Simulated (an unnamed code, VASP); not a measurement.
# HCl: VASP beside the unnamed code

Wanted: the spread between two codes on one cell, functional and k mesh. The cell comes out of the VASP series on this material, whose earlier steps may have relaxed, scaled or displaced it; both programs get it as it stands.

Method: plane waves, with VASP 6.6.1 beside it; band structure at PBEsol and band structure at PBEsol, spin-orbit coupling, in the unnamed code.

## Step 1: The starting structure

It takes space group Fmmm (No. 69, orthorhombic). The conventional cell has a = 5.030 Å, b = 5.350 Å, c = 5.710 Å, α = 90.00°, β = 90.00°, γ = 90.00°. H has 2 Cl at 2.52 Å nearest. Cl has 2 H at 2.52 Å nearest. Farther neighbours and most contacts between anions are not listed.

Structure file:

```cif
data_structure
_symmetry_space_group_name_H-M 'P 1'
_symmetry_Int_Tables_number 1
_cell_length_a 3.9124
_cell_length_b 3.8048
_cell_length_c 3.6716
_cell_angle_alpha 63.078
_cell_angle_beta 60.123
_cell_angle_gamma 56.799
_cell_volume 38.41
loop_
_atom_site_label
_atom_site_type_symbol
_atom_site_fract_x
_atom_site_fract_y
_atom_site_fract_z
_atom_site_occupancy
H1 H 0.00000 0.00000 0.00000 1
Cl2 Cl 0.50000 0.50000 0.50000 1
```

## Step 2: unnamed code: band structure, PBEsol

The unnamed code runs on its default PAW (the set named soft_2) files.

Levels along a path test the potential and the projectors away from the mesh points.

File input.yaml:

```yaml
crystal:
  lattice:
    - [0.0, 2.675, 2.855]
    - [2.515, 0.0, 2.855]
    - [2.515, 2.675, 0.0]
  atoms:
    - { symbol: H, position: [0.0, 0.0, 0.0] }
    - { symbol: Cl, position: [0.5, 0.5, 0.5] }
hamiltonian:
  xc: pbesol
  pseudopotentials: { kind: paw }
kpoints:
  mp_grid: { grid: [12, 12, 12] }
  band_path:
    path:
      - [0.0, 0.0, 0.0]
      - [0.21739, 0.0, 0.21739]
      - [0.45652, 0.0, 0.45652]
      - [0.5, 0.07757, 0.57757]
      - [0.5, 0.17453, 0.67453]
      - [0.43188, 0.28323, 0.71511]
      - [0.28202, 0.4157, 0.69772]
      - [0.1623, 0.5, 0.6623]
      - [0.08115, 0.5, 0.58115]
      - [0.0, 0.5, 0.5]
      - [0.0, 0.26087, 0.26087]
      - [0.0, 0.04348, 0.04348]
      - [0.17391, 0.17391, 0.0]
      - [0.41304, 0.41304, 0.0]
      - [0.58174, 0.5, 0.08174]
      - [0.71798, 0.5, 0.21798]
      - [0.80996, 0.47227, 0.3377]
      - [0.79755, 0.37058, 0.42696]
      - [0.77489, 0.28459, 0.5097]
      - [0.64994, 0.2566, 0.60666]
      - [0.5125, 0.22581, 0.71332]
      - [0.5, 0.6686, 0.1686]
      - [0.5, 0.54817, 0.04817]
      - [0.05546, 0.55546, 0.5]
      - [0.15715, 0.65715, 0.5]
      - [0.73741, 0.23741, 0.5]
      - [0.61246, 0.11246, 0.5]
      - [0.47826, 0.47826, 0.47826]
      - [0.23913, 0.23913, 0.23913]
      - [0.0, 0.0, 0.0]
    npoints: 1
scf:
  occupations: { method: gaussian, width: 0.02 }
  n_extra_bands: 7
output:
  forces: true
  stress: true
  eigenvalues: true
```

The run is started by

```sh
$ dft run input.yaml --threads 2 --pin off --max-ram 4608MiB --backend cpu --events-out ev --progress --plain --runs-dir out
```

Numbers of over 12 decimals in the logs are rounded to 6 here.

The log of the run:

```text
scf.n_extra_bands = 7 over 4 filled bands (N_el = 8.0): the run solves 11 bands
Engine: dft, x86_64-unknown-linux-gnu
Pseudopotentials: kind: paw
Pseudopotential: H, paw, valence charge 1, recommended cutoff 420 eV (normal), H.paw
Pseudopotential: Cl, paw, valence charge 7, recommended cutoff 420 eV (normal), Cl.paw
Functional definition: PBEsol
  exchange = pbesol_x
  correlation = pbesol_c
Crystal: 2 atoms, lattice volume = 38.415 Å³
Basis set: ecut = 420 eV, 753 PW (Γ), exchange–correlation on 54×54×50 points (8 copies of the dense FFT grid, shifted against one another)
Bands: 11, of which v1, the nominal top of the filled ones, is band 4 counted from 1 (3 counted from 0)
Symmetry: 8 space group operations
Space group: Fmmm (ITA 69), of the structure as read, at distance tolerance 3.4e-5 Å
k-points: 280 of 1728
Non-local potential: H, projectors of the file, l = 0: 2, l = 1: 1
Non-local potential: Cl, projectors of the file, l = 0: 2, l = 1: 2, l = 2: 2
PAW form: soft (Blöchl's): semilocal exchange-correlation on the pseudo side does not see the compensation charge
PAW frozen core: Cl, regenerated for the run's functional, and the local potential with it (the file was generated under x = pbe(κ = 0.804, μ = 0.219515), c = pbe(β = 0.066725))
PAW one-centre angular grid: H, 110 points (default); XC on 64 Gauss nodes
PAW one-centre angular grid: Cl, 110 points (default); XC on 64 Gauss nodes
Initial density: superposition of atomic densities (neutral atoms: chi_scale 0, normalization atom), corrected by the library's trained network
Initial wavefunctions: pseudopotential atomic-orbital guess
Functional: x = pbesol(κ = 0.804, μ = 0.123457), c = pbesol(β = 0.046)
SCF iter   1: F=—  HF=-1074.432761 eV  |F-HF|=—  |Δ(HF+E_count)|=         —  Δρ=7.53e-3  dr2=2.65e-2  ethr=1.77e-3  ⟨swp⟩=7.5  Hψ=22129  notcnv=0
preconditioner: auto → none  [insulator: Δε(μ)=0.035 eV  Ē_g=15.719 eV  σ=0.020 eV  W_gap=0.76  n_scr=8 (ndim 8)  ℏωp=16.9 eV  f_vac=0.000  D(μ)=0.17/eV (n_scr^D=0)  ε∞_Penn≈2.2]
SCF iter   2: F=—  HF=-1074.430704 eV  |F-HF|=—  |Δ(HF+E_count)|=   2.06e-3  Δρ=3.84e-3  dr2=5.54e-3  ethr=3.32e-4  ⟨swp⟩=1.1  Hψ=5344  notcnv=0  defer=206
SCF iter   3: F=—  HF=-1074.430674 eV  |F-HF|=—  |Δ(HF+E_count)|=   3.02e-5  Δρ=1.04e-3  dr2=5.06e-4  ethr=6.93e-5  ⟨swp⟩=2.0  Hψ=3836  notcnv=0  defer=525
SCF iter   4: F=—  HF=-1074.430610 eV  |F-HF|=—  |Δ(HF+E_count)|=   6.34e-5  Δρ=4.06e-4  dr2=6.56e-5  ethr=6.32e-6  ⟨swp⟩=1.0  Hψ=2494  notcnv=0  defer=597
SCF iter   5: F=—  HF=-1074.430622 eV  |F-HF|=—  |Δ(HF+E_count)|=   1.12e-5  Δρ=4.15e-5  dr2=9.10e-7  ethr=8.20e-7  ⟨swp⟩=2.1  Hψ=3538  notcnv=0  defer=597
SCF iter   6: F=—  HF=-1074.430622 eV  |F-HF|=—  |Δ(HF+E_count)|=   1.09e-7  Δρ=1.32e-5  dr2=1.14e-7  ethr=1.25e-9  ⟨swp⟩=7.5  Hψ=15628  notcnv=0
SCF iter   7: F=-1074.430622 eV  HF=-1074.430622 eV  |F-HF|=1.05e-8  |Δ(HF+E_count)|=   2.22e-8  Δρ=4.67e-6  dr2=1.38e-8  ethr=1.25e-9  ⟨swp⟩=3.4  Hψ=6562  notcnv=0
SCF 1 converged in 7 iterations: F = -1074.430622 eV  dr2 = 1.38e-8
  greatest PAW one-centre occupation: 0.911 electrons in one spin orbital (limit 2), on the Cl atom at site 1 (counted from 0), in its partial waves of l = 0
NSCF: frozen V_eff on 30 k-points
SCF converged after 7 iterations
Free energy (F): -1074.430622 eV
Harris-Foulkes:  -1074.430622 eV  (|F-HF|=1.05e-8)
Internal energy: -1074.430556 eV  (E = F + TS)
E sigma→0 (E₀):  -1074.430589 eV
Entropy (-TS):   -0.000066 eV (-0.033 meV/atom)
Fermi energy:    -0.987618 eV
--- Per-component energies (eV) ---
  E_band       = -41.192201
  E_kinetic    = 164.407856
  E_local      = -266.028144  (includes V_loc(G=0)·N_el)
  E_nonlocal   = 29.709238
  E_hartree    = 77.261586
  E_xc         = -110.100727
  E_vxc        = -126.687382  (∫ρ·V_xc dr)
  E_paw        = -641.582746  (= ΣΔE_a)
  E_vpaw       = 2.881733  (= ΣTr[D̂ρ^β])
  E_aug_tail   = -0.000442  (compensation charges beyond the density's cutoff)
  E_ewald      = -328.175608
  E_core_change = 0.078432  (= ΣΔE_core)
  E_smearing   = -0.000066  (= −TS)
  E_closure    = 0.000000  (closes the sum)
  Σ components = -1074.430622   (vs F -1074.430622, Δ=0.00e0)
--- Forces (eV/Å), atoms counted from 1 ---
  atom   1  H      0.00000000     0.00000000     0.00000000
  atom   2  Cl     0.00000000     0.00000000    -0.00000000
  max |Σ_I F_I| component: 3.16e-30 eV/Å
--- Stress (GPa, compression-positive) ---
      -16.030309       0.000000       0.000000
        0.000000     -10.102605       0.000000
        0.000000       0.000000      -6.183669
  P = ⅓ Tr σ = -10.7722 GPa (-107.722 kbar)
--- Band table (eV; the first three rows and the last of 280) ---
  k-point 0: bands = [-14.2556, -1.1869, -1.0716, -1.0054, -0.9567, 10.3252, 10.9855, 11.5129, ... 3 higher]
  k-point 1: bands = [-14.2265, -1.8702, -1.0958, -0.9979, -0.3238, 10.1194, 10.9649, 11.4179, ... 3 higher]
  k-point 2: bands = [-14.1453, -2.6339, -1.1143, -1.0648, 0.3434, 9.3408, 10.9213, 11.3385, ... 3 higher]
  k-point 279: bands = [-13.7654, -2.9757, -1.7844, -1.4801, -1.0821, 8.5390, 10.7928, 14.1312, ... 3 higher]
```

Elapsed: 3.7 s, on 2 threads of Intel Xeon Platinum 8488C (Sapphire Rapids), shared host; peak memory 0.42 GiB.

## Step 3: VASP: band structure, PBEsol

The same cell, functional, mesh and smearing now go to VASP, with its own data sets and cutoff.

Lines of VASP's logs that name or quote its potential files are left out.

File INCAR:

```
SYSTEM = HCl
PREC = Accurate
ENCUT = 400
EDIFF = 1E-06
NELM = 100
ISMEAR = 0
SIGMA = 0.02
LREAL = .FALSE.
ALGO = Normal
GGA = PS
NBANDS = 16
LORBIT = 11
LWAVE = .FALSE.
LCHARG = .FALSE.
KPAR = 4
ISIF = 2
```

File POSCAR:

```
HCl
1.0
    0.0000000000      2.6750000000      2.8550000000
    2.5150000000      0.0000000000      2.8550000000
    2.5150000000      2.6750000000      0.0000000000
H Cl
1 1
Direct
    0.0000000000      0.0000000000      0.0000000000
    0.5000000000      0.5000000000      0.5000000000
```

File KPOINTS:

```
Automatic mesh
0
Gamma
12 12 12
0 0 0
```

File KPOINTS_OPT:

```
Line mode
24
Line-mode
Reciprocal
  0.00000000   0.00000000   0.00000000 GAMMA
  0.50000000   0.00000000   0.50000000 Y

  0.50000000   0.00000000   0.50000000 Y
  0.50000000   0.22301305   0.72301305 C

  0.50000000   0.22301305   0.72301305 C
  0.18664913   0.50000000   0.68664913 D

  0.18664913   0.50000000   0.68664913 D
  0.00000000   0.50000000   0.50000000 X

  0.00000000   0.50000000   0.50000000 X
  0.00000000   0.00000000   0.00000000 GAMMA

  0.00000000   0.00000000   0.00000000 GAMMA
  0.50000000   0.50000000   0.00000000 Z

  0.50000000   0.50000000   0.00000000 Z
  0.81335087   0.50000000   0.31335087 D1

  0.81335087   0.50000000   0.31335087 D1
  0.78738660   0.28738660   0.50000000 H

  0.78738660   0.28738660   0.50000000 H
  0.50000000   0.22301305   0.72301305 C

  0.50000000   0.77698695   0.27698695 C1
  0.50000000   0.50000000   0.00000000 Z

  0.00000000   0.50000000   0.50000000 X
  0.21261340   0.71261340   0.50000000 H1

  0.78738660   0.28738660   0.50000000 H
  0.50000000   0.00000000   0.50000000 Y

  0.50000000   0.50000000   0.50000000 L
  0.00000000   0.00000000   0.00000000 GAMMA
```

Potentials, in the order of the species: H and Cl (PBE family, release 64).

The run is started by

```sh
$ mpirun -np 4 vasp_std
```

The log of the run:

```text
[banner, memory and clock lines left out]
running    4 mpi-ranks, on    1 nodes
 distrk:  each k-point on    1 cores,    4 groups
 distr:  one band on    1 cores,    1 groups

 POSCAR found type information on POSCAR H Cl
 POSCAR found :  2 types and       2 ions
|                                                                             |
|               ----> ADVICE to this user running VASP <----                  |
|                                                                             |
|     You enforced a specific xc type in the INCAR file but a different       |
|     [... a line on the potential file left out ...]
|     I HOPE YOU KNOW WHAT YOU ARE DOING!                                     |
|                                                                             |

 LDA part: xc-table for (Slater+PW92), standard interpolation
 POSCAR, INCAR and KPOINTS ok, starting setup
 FFT: planning ... GRIDC
 FFT: planning ... GRID_SOFT
 FFT: planning ... GRID
 WAVECAR not read
 entering main loop
       N       E                     dE             d eps       ncg     rms          rms(c)
DAV:   1     0.251763807404E+02    0.25176E+02   -0.25585E+03  9032   0.314E+02
DAV:   2    -0.240660223760E+01   -0.27583E+02   -0.25702E+02 12320   0.787E+01
DAV:   3    -0.366288785360E+01   -0.12563E+01   -0.12550E+01 10712   0.171E+01
DAV:   4    -0.366953517171E+01   -0.66473E-02   -0.66472E-02 11920   0.139E+00
DAV:   6    -0.329346715288E+01    0.37613E+00   -0.19275E+00 11256   0.216E+00    0.158E+00
DAV:   7    -0.327595944333E+01    0.17508E-01   -0.20260E-02 10216   0.605E-01    0.822E-01
DAV:   8    -0.327011140785E+01    0.58480E-02   -0.18679E-02 11440   0.535E-01    0.318E-01
DAV:   9    -0.327014548424E+01   -0.34076E-04   -0.32931E-04 10512   0.845E-02    0.334E-01
DAV:  10    -0.327016936172E+01   -0.23877E-04   -0.12744E-05 12248   0.153E-02    0.307E-01
DAV:  11    -0.327009413730E+01    0.75224E-04   -0.82862E-05 11192   0.448E-02    0.190E-01
DAV:  12    -0.327012798212E+01   -0.33845E-04   -0.78495E-06 11072   0.136E-02    0.153E-01
DAV:  13    -0.327015501757E+01   -0.27035E-04   -0.42147E-06 11128   0.967E-03    0.122E-01
DAV:  14    -0.327018268325E+01   -0.27666E-04   -0.11479E-05 10896   0.159E-02    0.645E-02
DAV:  15    -0.327019221425E+01   -0.95310E-05   -0.59642E-06 11560   0.114E-02    0.247E-02
DAV:  16    -0.327019375917E+01   -0.15449E-05   -0.94518E-07 10336   0.453E-03    0.894E-03
DAV:  17    -0.327019403481E+01   -0.27564E-06   -0.27430E-07  5128   0.244E-03
   1 F= -.32701940E+01 E0= -.32701612E+01  d E =-.657422E-04
 Start KPOINTS_OPT (optional k-point list driver)
k-point batch [1-280\312]
       N       E                     dE             ncg
DAV:   1    -0.621641618427E+04   -0.74639E+05     8992
DAV:   2    -0.131336423674E+05   -0.69172E+04    12440
DAV:   3    -0.134405367848E+05   -0.30689E+03    10576
DAV:   4    -0.134422040565E+05   -0.16673E+01    12240
DAV:   5    -0.134422208003E+05   -0.16744E-01    10568
DAV:   6    -0.134422210220E+05   -0.22166E-03    12192
DAV:   7    -0.134422210249E+05   -0.29340E-05     8408
DAV:   8    -0.134422210252E+05   -0.30516E-06     9448
k-point batch [281-312\312]
       N       E                     dE             ncg
DAV:   1     0.609733607811E+05   -0.51811E+04     1048
DAV:   2     0.601606209753E+05   -0.81274E+03     1360
DAV:   3     0.601241837405E+05   -0.36437E+02     1200
DAV:   4     0.601239942313E+05   -0.18951E+00     1384
DAV:   5     0.601239925156E+05   -0.17157E-02     1272
DAV:   6     0.601239924950E+05   -0.20522E-04     1368
DAV:   7     0.601239924948E+05   -0.24270E-06     1024
```

OUTCAR, selected parts (step 3):

```text
ion  position               nearest neighbor table
   1  0.000  0.000  0.000-
   2  0.500  0.500  0.500-

  LATTYP: Found a face centered orthorhombic cell.
 ALAT       =     5.0300000000
 B/A-ratio  =     1.0636182903
 C/A-ratio  =     1.1351888668

 Subroutine GETGRP returns: Found  8 space group operations
 (whereof  8 operations were pure point group operations)

The static configuration has the point symmetry D_2h.

 Found    280 irreducible k-points:

   k-points           NKPTS =    280   k-points in BZ     NKDIM =    280   number of bands    NBANDS=     16

   dimension x,y,z NGX =    28 NGY =   28 NGZ =   24
   dimension x,y,z NGXF=    56 NGYF=   56 NGZF=   48

   ENCUT  =  400.0 eV  29.40 Ry    5.42 a.u.   6.38  6.20  5.99*2*pi/ulx,y,z

   NELECT =       8.0000    total number of electrons

 k-points in reciprocal lattice and weights: Automatic mesh
   0.00000000  0.00000000  0.00000000       0.001
   0.08333333  0.00000000  0.00000000       0.005
   0.16666667 -0.00000000 -0.00000000       0.005
   0.25000000 -0.00000000 -0.00000000       0.005
   0.33333333 -0.00000000 -0.00000000       0.005
   0.41666667  0.00000000  0.00000000       0.005
   0.50000000 -0.00000000 -0.00000000       0.002
   0.08333333  0.08333333  0.00000000       0.001
   0.16666667  0.08333333 -0.00000000       0.005
[...]
-0.08333333  0.41666667  0.50000000       0.001
   0.00000000  0.50000000  0.50000000       0.001

 average (electrostatic) potential at core
       1 -38.2014       2 -95.8172

 E-fermi :  -1.8288

 k-point     1 :       0.0000    0.0000    0.0000
  band No.  band energies     occupation
      1     -15.0976      2.00000
      2      -2.0296      2.00000
      3      -1.9109      2.00000
      4      -1.8470      1.80121
      5      -1.7976      0.02747
      6       9.5057      0.00000
      7      10.3350      0.00000
      8      10.8716      0.00000
      9      11.3330      0.00000
    ...

 k-point     2 :       0.0833    0.0000    0.0000
  band No.  band energies     occupation
      1     -15.0685      2.00000
      2      -2.7118      2.00000
      3      -1.9378      2.00000
      4      -1.8391      1.53289
      5      -1.1637      0.00000
      6       9.3021      0.00000
      7      10.2989      0.00000
      8      10.7548      0.00000
      9      11.2805      0.00000
    ...

 k-point     3 :       0.1667   -0.0000   -0.0000
  band No.  band energies     occupation
      1     -14.9872      2.00000
      2      -3.4762      2.00000
      3      -1.9564      2.00000
      4      -1.9061      2.00000
      5      -0.4960      0.00000
      6       8.5356      0.00000
      7      10.2305      0.00000
      8      10.6178      0.00000
      9      11.3451      0.00000
    ...

  Total       -3.8721048     -2.4551490     -1.5170507      0.0000000      0.0000000      0.0000000
  in kB     -161.4952665   -102.3977823    -63.2721778      0.0000000      0.0000000      0.0000000
  external PRESSURE =    -109.0550755 kB  Pullay stress =       0.0000000 kB

  energy-cutoff  :      400.00
  volume of cell :       38.41
      direct lattice vectors                 reciprocal lattice vectors
     0.000000000  2.675000000  2.855000000    -0.198807157  0.186915888  0.175131349
     2.515000000  0.000000000  2.855000000     0.198807157 -0.186915888  0.175131349
     2.515000000  2.675000000  0.000000000     0.198807157  0.186915888 -0.175131349

 POSITION                                       TOTAL-FORCE (eV/Angst)
 -----------------------------------------------------------------------------------
      0.00000      0.00000      0.00000        -0.000000      0.000000      0.000000
      2.51500      2.67500      2.85500         0.000000      0.000000      0.000000
 -----------------------------------------------------------------------------------
    total drift:                                0.000000      0.000000      0.000000

  FREE ENERGIE OF THE ION-ELECTRON SYSTEM (eV)
  ---------------------------------------------------
  free  energy   TOTEN  =        -3.2701940348 eV

  energy  without entropy=       -3.2701282926  energy(sigma->0) =       -3.27016116

 total charge
# of ion       s       p       d       tot
------------------------------------------
    1        0.234   0.003   0.000   0.237
    2        1.609   3.315   0.000   4.924
--------------------------------------------------
tot          1.844   3.318   0.000   5.161

[... 3 further parts left out ...]
```

The run ends at a pressure of -10.91 GPa.

## Step 4: Comparison

Known differences besides the PAW data sets themselves: the cutoff is 420 eV in the unnamed code and 400 eV in VASP; the unnamed code makes its cores anew for this functional, VASP keeps those of its PBE data sets; VASP leaves aspherical gradient terms in its spheres out (LASPH is not set), the unnamed code keeps them. Total energies have different zeros and are not compared.

The two programs side by side:

```tsv
quantity	unnamed code	VASP	difference
pressure (GPa)	-10.77	-10.91	+0.13
```

Levels from 3 eV below to 2 eV above the Fermi level differ by 2 meV r.m.s. and 3 meV at most; each VASP level is matched to the nearest of the unnamed code, which flatters the figure a little.

## Step 5: What moves the difference

An all-electron run, which needs no data sets, serves as referee.

```tsv
run	r.m.s. difference of levels near the Fermi level (meV)
as above	1.9
The unnamed code's all-electron LAPW method	2.2
```

The further unnamed-code run took 7.9 s on 2 threads of Intel Xeon Platinum 8488C (Sapphire Rapids), shared host.

(Continued in part 2 of 2.)

[Lines on the potential files, build, host, timing and source positions are cut from VASP's logs without a mark.]

[Logs are printed without paths, hosts, clocks, repeated set-up lines and the standing remarks that a program may print on its own settings, such as how far it seeks lower states.]

[Hosts, paths, dates, database ids (printed as entryN), source tags and the programs' standing remarks are cut or masked in the printed files.]
